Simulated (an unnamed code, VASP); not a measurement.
Mg3Mn: VASP beside the unnamed code

```
Mn Mg
1.0
     3.09514    0.00000    0.00000
     0.00000    4.90047    0.00000
     0.00000    0.00000    5.30145
Mn Mg
1 3
Direct
  0.00000 0.00000 0.16772
  0.00000 0.50000 0.84228
  0.50000 0.50000 0.32385
  0.50000 0.00000 0.66615
```

The cell comes from a database or a generator and needn't be the stable form of this composition.

Alike in both runs: task single point; functional PBE; k mesh 9 × 6 × 5; occupations fermi-dirac, width 0.05 eV; collinear spin, ferromagnetic start.

```csv
,VASP,unnamed code
version,VASP 6.6.1,unnamed code
potentials or method,"VASP PAW PBE potentials, release 64 (Mn_pv, Mg)",unnamed-code PAW
plane-wave cutoff (eV),520,420
valence electrons in the cell,19,45
```

VASP gave:

| Item | Value |
| --- | --- |
| gap on the k mesh at the Fermi level (eV) | none |
| pressure (GPa) | -0.2 |
| largest component of the traceless stress (GPa) | 0.17 |
| rms of the force components (eV/Å) | 0.019 |
| net moment per atom (μB) | 0.93 |
| size of the moment on the site where the two differ most (μB) | 3.71 |

**Question.** Estimate the unnamed code's values.

**Answer.** gap on the k mesh at the Fermi level (eV): none; pressure (GPa): -0.1; largest component of the traceless stress (GPa): 0.17; rms of the force components (eV/Å): 0.020; net moment per atom (μB): 0.93; size of the moment on the site where the two differ most (μB): 3.82.

Site moments also hang on the region over which each program counts them. Atom by atom the forces differ by 0.001 eV/Å (rms over components). A gap of «none» marks a metal or a gap that the smearing closes. The two sets of potentials don't hold the same shells in valence.

How long it took:

|  | VASP | unnamed code |
| --- | --- | --- |
| wall time | not given | 26 s |
| run on | 1 core | 2 threads |
| processor | AMD EPYC 9R45 (Zen 5) | Intel Xeon at 2.5 GHz (Skylake/Cascade Lake) |
| launch command | `mpirun -np 1 vasp_std > vasp.out` | `dft run input.yaml --threads 2 --pin off --max-ram 5120MiB --backend cpu --events-out ev --progress --plain --runs-dir out` |

Each run was timed once on a shared host, so it is rough. A run may also have computed things that aren't shown. The unnamed code was a development build.
